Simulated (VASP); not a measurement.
**ZrBrN: equation of state with PBE**

Crystal: ZrBrN.

```xyz
6
Lattice="3.4965 0.0000 0.0000 -1.7482 3.0280 0.0000 0.0000 0.0000 13.8735" Properties=species:S:1:pos:R:3 pbc="T T T"
Zr    0.0000    0.0000    2.2724
Zr    0.0000    0.0000   11.6011
Br    0.0000    2.0187    9.5646
Br    1.7482    1.0093    4.3090
N     0.0000    2.0187    1.6775
N     1.7482    1.0093   12.1960
```

The cell comes from a database or a generator and needn't be the stable form of this composition.

```yaml
Program: VASP 6.6.1
Task: equation of state
Functional: PBE
Potentials_or_basis: VASP PAW PBE potentials, release 64 (Zr_sv, Br, N)
Cutoff: 520 eV
k_mesh: 9 × 9 × 2
Occupations: fermi-dirac, width 0.05 eV
Spin: no spin polarisation
```

```
Equilibrium volume                        : 24.25 Å³/atom
Bulk modulus at fixed shape and positions : 90 GPa
Pressure derivative of the bulk modulus   : 4.2
```

Energy against volume, from the lowest point:
```csv
volume (Å³/atom),energy (meV/atom)
23.012,18.96
23.502,6.33
23.991,0.22
24.481,0.00
24.970,5.06
25.460,14.91
25.950,29.04
```

All runs of the series together: 15 min on 1 thread of AMD EPYC 9R14 (Zen 4) (shared host).

Caveat: the cell was scaled at fixed shape and fractional positions, which overstates the stiffness of a crystal with free parameters, most of all of layers and chains; this functional lacks dispersion, which binds the layers, so the pressure and a relaxed spacing across them are unreliable.
